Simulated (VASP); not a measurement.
# Si (I4/mmm) in VASP: further runs

Runs on Si. Level: LDA. Tasks: single point.

Everything below comes from runs of VASP 6.6.1. Logs are shortened: lines on timing, memory, paths and dates and some standing lists are left out, and cuts for length are marked.

## Step 1: The cell of the first run

The structure is tetragonal, space group I4/mmm (No. 139). Conventional cell: a = 6.515 Å, b = 6.515 Å, c = 3.766 Å, α = 90.00°, β = 90.00°, γ = 90.00°. Within 3.0 Å of Si (site symmetry m2m) lie 4 Si at 2.30 to 2.33 Å.

## Step 2: Single point, LDA

INCAR reads:

```
SYSTEM = Si
  ALGO = Normal
  EDIFF = 1E-6
  ENCUT = 520
  ISIF = 2
  ISMEAR = -1
  LASPH = .TRUE.
  LCHARG = .FALSE.
  LREAL = .FALSE.
  LWAVE = .FALSE.
  NBANDS = 16
  NELM = 100
  PREC = Accurate
  SIGMA = 0.05
```

KPOINTS reads:

```
k-points
0
G
  8 8 8
  0 0 0
```

POSCAR reads:

```
Si
1.0
   -3.2575590318      3.2575590318      1.8831422881
    3.2575590318     -3.2575590318      1.8831422881
    3.2575590318      3.2575590318     -1.8831422881
Si
4
Direct
    0.8211989400      0.1788010600      0.0000000000
    0.1788010600      0.8211989400      0.0000000000
    0.8211989400      0.8211989400      0.6423978800
    0.1788010600      0.1788010600      0.3576021200
```

Potentials or basis: VASP PAW LDA potentials, release 64 (Si).

Launch:

```console
> cat potpaw_LDA.64/Si/POTCAR > POTCAR
> mpirun -np 1 vasp_std > vasp.out
```

OUTCAR:

```text
SYSTEM = Si
   EDIFF = 1E-6
   ENCUT = 520
   ISIF = 2
   ISMEAR = -1
   LASPH = .TRUE.
   LREAL = .FALSE.
   NELM = 100
   PREC = Accurate

 ion  position               nearest neighbor table
   1  0.821  0.179  0.000-   2 2.30   2 2.30   4 2.33   3 2.33
   2  0.179  0.821  0.000-   1 2.30   1 2.30   4 2.33   3 2.33
   3  0.821  0.821  0.642-   4 2.30   4 2.30   1 2.33   2 2.33
   4  0.179  0.179  0.358-   3 2.30   3 2.30   2 2.33   1 2.33

  LATTYP: Found a body centered tetragonal cell.
 ALAT       =     6.5151180636
 C/A-ratio  =     0.5780838566

  Lattice vectors:

 A1 = (  -3.2575590318,   3.2575590318,   1.8831422881)
 A2 = (   3.2575590318,  -3.2575590318,   1.8831422881)
 A3 = (   3.2575590318,   3.2575590318,  -1.8831422881)

Analysis of symmetry for initial positions (statically):
=====================================================================
 Subroutine PRICEL returns:
 Original cell was already a primitive cell.

 Routine SETGRP: Setting up the symmetry group for a
 body centered tetragonal supercell.

 Subroutine GETGRP returns: Found 16 space group operations
 (whereof 16 operations were pure point group operations)
 out of a pool of 16 trial point group operations.

The static configuration has the point symmetry D_4h.

Analysis of symmetry for dynamics (positions and initial velocities):
=====================================================================
 Subroutine PRICEL returns:
 Original cell was already a primitive cell.

 Routine SETGRP: Setting up the symmetry group for a
 body centered tetragonal supercell.

 Subroutine GETGRP returns: Found 16 space group operations
 (whereof 16 operations were pure point group operations)
 out of a pool of 16 trial point group operations.

The dynamic configuration has the point symmetry D_4h.

 Subroutine INISYM returns: Found 16 space group operations
 (whereof 16 operations are pure point group operations),
 and found     1 'primitive' translations

----------------------------------------------------------------------------------------

                                     Primitive cell

  volume of cell :      79.9333

  direct lattice vectors                    reciprocal lattice vectors
    -3.257559032  3.257559032  1.883142288     0.000000000  0.153489160  0.265513659
     3.257559032 -3.257559032  1.883142288     0.153489160  0.000000000  0.265513659
[... 86 lines left out ...]
   LASPH  =      T    aspherical Exc in radial PAW
   ENCUT  =  520.0 eV  38.22 Ry    6.18 a.u.   9.25  9.25  9.25*2*pi/ulx,y,z
   NELM   =    100;   NELMIN=  2; NELMDL= -5     # of ELM steps
   EDIFF  = 0.1E-05   stopping-criterion for ELM
   LREAL  =      F    real-space projection
   EDIFFG = 0.1E-04   stopping-criterion for IOM
   NSW    =      0    number of steps for IOM
   IBRION =     -1    ionic relax: 0-MD 1-quasi-New 2-CG
   NFREE  =      0    steps in history (QN), initial steepest desc. (CG)
   ISIF   =      2    stress and relaxation
   ISYM   =      2    0-nonsym 1-usesym 2-fastsym
   POTIM  = 0.5000    time-step for ionic-motion
   TEBEG  =    0.0;   TEEND  =   0.0 temperature during run
   PSTRESS=    0.0 pullay stress
   NELECT =      16.0000    total number of electrons
   NUPDOWN=      -1.0000    fix difference up-down
   EMIN   =  10.00;   EMAX   =-10.00  energy-range for DOS
   EFERMI =   0.00;   METHOD = LEGACY
   ISMEAR =    -1;   SIGMA  =   0.05  broadening in eV -4-tet -1-fermi 0-gaus
   EFERMI_NEDOS =   21; number of points for ismear=-14 and -15
   IALGO  =     38    algorithm
   IMIX   =      4    mixing-type and parameters
     AMIX     =   0.40;   BMIX     =  1.00
     AMIX_MAG =   1.60;   BMIX_MAG =  1.00
  volume/ion in A,a.u.               =      19.98       134.85
  Fermi-wavevector in a.u.,A,eV,Ry     =   0.957647  1.809691 12.477744  0.917088
  Thomas-Fermi vector in A             =   2.086684
   LORBIT       =      0    0 simple, 1 ext, 2 COOP (PROOUT), +10 PAW based schemes
   GGA     = CA    functional components
   LHFCALC =     F    Hartree Fock is set to
   AEXX    =    0.0000 exact exchange contribution
   IVDW    =     0    specifies the selected vdW correction
   LEPSILON=     F    determine dielectric tensor
   LRPA    =     F    only Hartree local field effects (RPA)
 non-spin polarized calculation
  energy-cutoff  :      520.00
  volume of cell :       79.93
 maximum number of plane-waves:      2171
 NGX is ok and might be reduce to    40
   NGX = 19   NGY = 19   NGZ = 19

 number of electron      16.0000000 magnetization

 Free energy of the ion-electron system (eV)
  ---------------------------------------------------
  ext. energy  EPLUGINS =         0.00000000
  ---------------------------------------------------
  free energy    TOTEN  =       -23.34129907 eV

  energy without entropy =      -23.34035046  energy(sigma->0) =      -23.34082476

 E-fermi :   6.0334     XC(G=0):  -9.5366

 val. band max:        6.0209114656   @ k =   0.5000   0.5000   0.5000
 cond. band min:       6.0554375931   @ k =  -0.1250  -0.1250   0.1250
 fundamental gap:      0.0345261276
 Fermi energy:         6.0333882605

 k-point     1 :       0.0000    0.0000    0.0000
  band No.  band energies     occupation
      1      -6.4676      2.00000
      2      -1.9619      2.00000
      3       0.2696      2.00000
      4       0.2696      2.00000
      5       1.9881      2.00000
      6       4.4561      2.00000
[... 433 lines left out ...]
      3      -1.8912      2.00000
      4      -0.7465      2.00000
      5       1.8856      2.00000
      6       2.9901      2.00000
[... 8 lines left out ...]
     15      13.4346      0.00000
     16      14.5330      0.00000

 [... further k-points ...]
[... 5 lines left out ...]
  --------------------------------------------------------------------------------------
  -------------------------------------------------------------------------------------
  Total        1.9426314      1.9426314      2.0047595      0.0000000      0.0000000     -0.0000000
  in kB       38.9379674     38.9379674     40.1832574      0.0000000      0.0000000     -0.0000000
  external PRESSURE =      39.3530641 kB  Pullay stress =       0.0000000 kB

 VOLUME and BASIS-vectors are now :
 -----------------------------------------------------------------------------
  energy-cutoff  :      520.00
  volume of cell :       79.93
      direct lattice vectors                 reciprocal lattice vectors
    -3.257559032  3.257559032  1.883142288     0.000000000  0.153489160  0.265513659
     3.257559032 -3.257559032  1.883142288     0.153489160  0.000000000  0.265513659
     3.257559032  3.257559032 -1.883142288     0.153489160  0.153489160  0.000000000

 POSITION                                       TOTAL-FORCE (eV/Angst)
 -----------------------------------------------------------------------------------
     -2.09265      2.09265      1.88314         0.048940     -0.048940     -0.000000
      2.09265     -2.09265      1.88314        -0.048940      0.048940     -0.000000
      2.09265      2.09265      1.88314        -0.048940     -0.048940      0.000000
      1.16491      1.16491     -0.00000         0.048940      0.048940     -0.000000
 -----------------------------------------------------------------------------------
    total drift:                               -0.000000     -0.000000      0.000000

  FREE ENERGIE OF THE ION-ELECTRON SYSTEM (eV)
  ---------------------------------------------------
  free  energy   TOTEN  =       -23.3412990671 eV

  energy  without entropy=      -23.3403504614  energy(sigma->0) =      -23.34082476
```

stdout:

```text
POSCAR found type information on POSCAR Si
 POSCAR found :  1 types and       4 ions
 scaLAPACK will be used
 LDA part: xc-table for (Slater(with rela. corr.)+CA(PZ))
 , standard interpolation
 POSCAR, INCAR and KPOINTS ok, starting setup
 FFT: planning ... GRIDC
 FFT: planning ... GRID_SOFT
 FFT: planning ... GRID
 WAVECAR not read
 entering main loop
```

Run time: 39 s. Hardware: 1 thread of Intel Xeon 6975P-C (Granite Rapids), shared host; peak memory 0.21 GiB.

Results:

```
Free energy            : -23.3413 eV
Pressure               : 3.9 GPa
Largest force          : 0.069 eV/Å
Band gap on the k mesh : 0.03 eV (least direct gap 0.21 eV)
```

Forces in eV/Å, atoms in the order of the input:
```
Si   0.049 -0.049  0.000
Si  -0.049  0.049  0.000
Si  -0.049 -0.049  0.000
Si   0.049  0.049  0.000
```

Caveat: the cell is squeezed below the rest volume of this level. A k mesh can miss the band edges.

## Step 3: Single point, LDA

This run uses another cell than the first one, of 20.41 Å³/atom.

INCAR reads:

```
ALGO     = Normal         # electronic algorithm
EDIFF    = 1E-7           # SCF threshold, eV
ENCUT    = 520            # plane-wave cutoff, eV
ISIF     = 2              # what is computed and relaxed
ISMEAR   = -1             # smearing method
LASPH    = True           # aspherical terms in the spheres
LCHARG   = True           # write CHGCAR
LELF     = True           # ELF
LREAL    = False          # projectors in reciprocal space
LVHAR    = True         
LWAVE    = False          # write WAVECAR
NBANDS   = 16             # bands
NELM     = 80             # most SCF steps
PREC     = Accurate       # precision mode
SIGMA    = 0.05           # smearing width, eV
```

KPOINTS reads:

```
k-points
0
Gamma
  8 8 8
```

POSCAR reads:

```
Si
1.0
   -3.2805003442      3.2805003442      1.8964042905
    3.2805003442     -3.2805003442      1.8964042905
    3.2805003442      3.2805003442     -1.8964042905
Si
4
Direct
    0.8211989400      0.1788010600      0.0000000000
    0.1788010600      0.8211989400      0.0000000000
    0.8211989400      0.8211989400      0.6423978800
    0.1788010600      0.1788010600      0.3576021200
```

Potentials or basis: VASP PAW LDA potentials, release 64 (Si).

Launch:

```console
> cat potpaw_LDA.64/Si/POTCAR > POTCAR
> mpirun -np 1 vasp_std > vasp.out
```

OUTCAR:

```text
EDIFF = 1E-7
   ENCUT = 520
   ISIF = 2
   ISMEAR = -1
   LASPH = True
   LREAL = False
   NELM = 80
   PREC = Accurate

 ion  position               nearest neighbor table
   1  0.821  0.179  0.000-   2 2.31   2 2.31   4 2.35   3 2.35
   2  0.179  0.821  0.000-   1 2.31   1 2.31   4 2.35   3 2.35
   3  0.821  0.821  0.642-   4 2.31   4 2.31   1 2.35   2 2.35
   4  0.179  0.179  0.358-   3 2.31   3 2.31   2 2.35   1 2.35

  LATTYP: Found a body centered tetragonal cell.
 ALAT       =     6.5610006884
 C/A-ratio  =     0.5780838566

  Lattice vectors:

 A1 = (  -3.2805003442,   3.2805003442,   1.8964042905)
 A2 = (   3.2805003442,  -3.2805003442,   1.8964042905)
 A3 = (   3.2805003442,   3.2805003442,  -1.8964042905)

Analysis of symmetry for initial positions (statically):
=====================================================================
 Subroutine PRICEL returns:
 Original cell was already a primitive cell.

 Routine SETGRP: Setting up the symmetry group for a
 body centered tetragonal supercell.

 Subroutine GETGRP returns: Found 16 space group operations
 (whereof 16 operations were pure point group operations)
 out of a pool of 16 trial point group operations.

The static configuration has the point symmetry D_4h.

Analysis of symmetry for dynamics (positions and initial velocities):
=====================================================================
 Subroutine PRICEL returns:
 Original cell was already a primitive cell.

 Routine SETGRP: Setting up the symmetry group for a
 body centered tetragonal supercell.

 Subroutine GETGRP returns: Found 16 space group operations
 (whereof 16 operations were pure point group operations)
 out of a pool of 16 trial point group operations.

The dynamic configuration has the point symmetry D_4h.

 Subroutine INISYM returns: Found 16 space group operations
 (whereof 16 operations are pure point group operations),
 and found     1 'primitive' translations

----------------------------------------------------------------------------------------

                                     Primitive cell

  volume of cell :      81.6340

  direct lattice vectors                    reciprocal lattice vectors
    -3.280500344  3.280500344  1.896404291     0.000000000  0.152415774  0.263656860
     3.280500344 -3.280500344  1.896404291     0.152415774  0.000000000  0.263656860
     3.280500344  3.280500344 -1.896404291     0.152415774  0.152415774  0.000000000

  length of vectors
     5.011957128  5.011957128  5.011957128     0.304541472  0.304541472  0.215548455

  position of ions in fractional coordinates (direct lattice)
     0.821198940  0.178801060  0.000000000
     0.178801060  0.821198940  0.000000000
     0.821198940  0.821198940  0.642397880
     0.178801060  0.178801060  0.357602120

  ion indices of the primitive-cell ions
   primitive index   ion index
                 1           1
                 2           2
                 3           3
                 4           4

----------------------------------------------------------------------------------------

 KPOINTS: k-points

Automatic generation of k-mesh.
 Grid dimensions read from file:
 generate k-points for:    8    8    8

 Generating k-lattice:

  Cartesian coordinates                     Fractional coordinates (reciprocal lattice)
     0.000000000  0.019051972  0.032957107     0.125000000  0.000000000 -0.000000000
     0.019051972  0.000000000  0.032957107     0.000000000  0.125000000 -0.000000000
     0.019051972  0.019051972  0.000000000     0.000000000  0.000000000  0.125000000

  Length of vectors
     0.038067684  0.038067684  0.026943557

  Shift w.r.t. Gamma in fractional coordinates (k-lattice)
     0.000000000  0.000000000  0.000000000

 Subroutine IBZKPT returns following result:
 ===========================================

 Found     59 irreducible k-points:

 Following reciprocal coordinates:
            Coordinates               Weight
  0.000000  0.000000  0.000000      1.000000
  0.125000  0.000000  0.000000      8.000000
  0.250000  0.000000  0.000000      8.000000
  0.375000  0.000000  0.000000      8.000000
  0.500000  0.000000  0.000000      4.000000
  0.125000  0.125000  0.000000      8.000000
[... 16 lines left out ...]
  0.250000  0.125000  0.125000     16.000000
  0.375000  0.125000  0.125000      8.000000
 [... further k-points ...]
   k-points           NKPTS =     59   k-points in BZ     NKDIM =     59   number of bands    NBANDS=     16
   number of dos      NEDOS =    301   number of ions     NIONS =      4
   total plane-waves  NPLWV =  64000
   dimension x,y,z NGX =    40 NGY =   40 NGZ =   40
   dimension x,y,z NGXF=    80 NGYF=   80 NGZF=   80
   ions per type =               4
   NGX,Y,Z   is equivalent  to a cutoff of  13.27, 13.27, 13.27 a.u.
   NGXF,Y,Z  is equivalent  to a cutoff of  26.54, 26.54, 26.54 a.u.
 SYSTEM =  unknown system
   PREC   = accura    normal or accurate (medium, high low for compatibility)
   ISTART =      0    job   : 0-new  1-cont  2-samecut
   ICHARG =      2    charge: 1-file 2-atom 10-const
   ISPIN  =      1    spin polarized calculation?
   LNONCOLLINEAR =      F non collinear calculations
   LSORBIT =      F    spin-orbit coupling
   LASPH  =      T    aspherical Exc in radial PAW
   ENCUT  =  520.0 eV  38.22 Ry    6.18 a.u.   9.32  9.32  9.32*2*pi/ulx,y,z
   NELM   =     80;   NELMIN=  2; NELMDL= -5     # of ELM steps
   EDIFF  = 0.1E-06   stopping-criterion for ELM
   LREAL  =      F    real-space projection
   EDIFFG = 0.1E-05   stopping-criterion for IOM
   NSW    =      0    number of steps for IOM
   IBRION =     -1    ionic relax: 0-MD 1-quasi-New 2-CG
   NFREE  =      0    steps in history (QN), initial steepest desc. (CG)
   ISIF   =      2    stress and relaxation
   ISYM   =      2    0-nonsym 1-usesym 2-fastsym
   POTIM  = 0.5000    time-step for ionic-motion
   TEBEG  =    0.0;   TEEND  =   0.0 temperature during run
   PSTRESS=    0.0 pullay stress
   NELECT =      16.0000    total number of electrons
   NUPDOWN=      -1.0000    fix difference up-down
   EMIN   =  10.00;   EMAX   =-10.00  energy-range for DOS
   EFERMI =   0.00;   METHOD = LEGACY
   ISMEAR =    -1;   SIGMA  =   0.05  broadening in eV -4-tet -1-fermi 0-gaus
   EFERMI_NEDOS =   21; number of points for ismear=-14 and -15
   IALGO  =     38    algorithm
   IMIX   =      4    mixing-type and parameters
     AMIX     =   0.40;   BMIX     =  1.00
     AMIX_MAG =   1.60;   BMIX_MAG =  1.00
  volume/ion in A,a.u.               =      20.41       137.72
  Fermi-wavevector in a.u.,A,eV,Ry     =   0.950950  1.797035 12.303835  0.904306
  Thomas-Fermi vector in A             =   2.079375
   LORBIT       =      0    0 simple, 1 ext, 2 COOP (PROOUT), +10 PAW based schemes
   GGA     = CA    functional components
   LHFCALC =     F    Hartree Fock is set to
   AEXX    =    0.0000 exact exchange contribution
   IVDW    =     0    specifies the selected vdW correction
   LEPSILON=     F    determine dielectric tensor
   LRPA    =     F    only Hartree local field effects (RPA)
 non-spin polarized calculation
  energy-cutoff  :      520.00
  volume of cell :       81.63
 maximum number of plane-waves:      2239
 NGX is ok and might be reduce to    40
   NGX = 19   NGY = 19   NGZ = 19

 number of electron      16.0000000 magnetization

 Free energy of the ion-electron system (eV)
  ---------------------------------------------------
  ext. energy  EPLUGINS =         0.00000000
  ---------------------------------------------------
  free energy    TOTEN  =       -23.37177830 eV

  energy without entropy =      -23.37098483  energy(sigma->0) =      -23.37138156

 E-fermi :   5.8386     XC(G=0):  -9.4576

 val. band max:        5.7980232585   @ k =   0.5000   0.5000   0.5000
 cond. band min:       5.9026054207   @ k =  -0.1250  -0.1250   0.1250
 fundamental gap:      0.1045821621
 Fermi energy:         5.8386049869

 k-point     1 :       0.0000    0.0000    0.0000
  band No.  band energies     occupation
      1      -6.5344      2.00000
      2      -2.1264      2.00000
      3       0.1095      2.00000
      4       0.1095      2.00000
      5       1.8580      2.00000
      6       4.2614      2.00000
[... 8 lines left out ...]
     15      11.1667      0.00000
     16      12.5386      0.00000
[... 419 lines left out ...]
 k-point    24 :       0.3750    0.1250    0.1250
  band No.  band energies     occupation
      1      -4.4151      2.00000
      2      -2.4698      2.00000
      3      -2.0428      2.00000
      4      -0.8899      2.00000
      5       1.7448      2.00000
      6       2.8289      2.00000
[... 8 lines left out ...]
     15      13.1663      0.00000
     16      14.2355      0.00000

 [... further k-points ...]
[... 5 lines left out ...]
  --------------------------------------------------------------------------------------
  -------------------------------------------------------------------------------------
  Total        0.9265753      0.9265753      0.9211548      0.0000000      0.0000000      0.0000000
  in kB       18.1852898     18.1852898     18.0789045      0.0000000      0.0000000      0.0000000
  external PRESSURE =      18.1498280 kB  Pullay stress =       0.0000000 kB

 VOLUME and BASIS-vectors are now :
 -----------------------------------------------------------------------------
  energy-cutoff  :      520.00
  volume of cell :       81.63
      direct lattice vectors                 reciprocal lattice vectors
    -3.280500344  3.280500344  1.896404291     0.000000000  0.152415774  0.263656860
     3.280500344 -3.280500344  1.896404291     0.152415774  0.000000000  0.263656860
     3.280500344  3.280500344 -1.896404291     0.152415774  0.152415774  0.000000000

 POSITION                                       TOTAL-FORCE (eV/Angst)
 -----------------------------------------------------------------------------------
     -2.10739      2.10739      1.89640         0.026439     -0.026439     -0.000000
      2.10739     -2.10739      1.89640        -0.026439      0.026439     -0.000000
      2.10739      2.10739      1.89640        -0.026439     -0.026439      0.000000
      1.17311      1.17311     -0.00000         0.026439      0.026439     -0.000000
 -----------------------------------------------------------------------------------
    total drift:                               -0.000000     -0.000000      0.000000

  FREE ENERGIE OF THE ION-ELECTRON SYSTEM (eV)
  ---------------------------------------------------
  free  energy   TOTEN  =       -23.3717782989 eV

  energy  without entropy=      -23.3709848261  energy(sigma->0) =      -23.37138156
```

It took 46 s on 1 thread of Intel Xeon 6975P-C (Granite Rapids), shared host; peak memory 0.2 GiB.

What came out:

```
Free energy            : -23.3718 eV
Pressure               : 1.8 GPa
Largest force          : 0.037 eV/Å
Band gap on the k mesh : 0.10 eV (least direct gap 0.24 eV)
```

Forces on the atoms (eV/Å):
```
Si   0.026 -0.026  0.000
Si  -0.026  0.026  0.000
Si  -0.026 -0.026  0.000
Si   0.026  0.026  0.000
```

A k mesh can miss the band edges.

(Continued in part 2 of 2.)
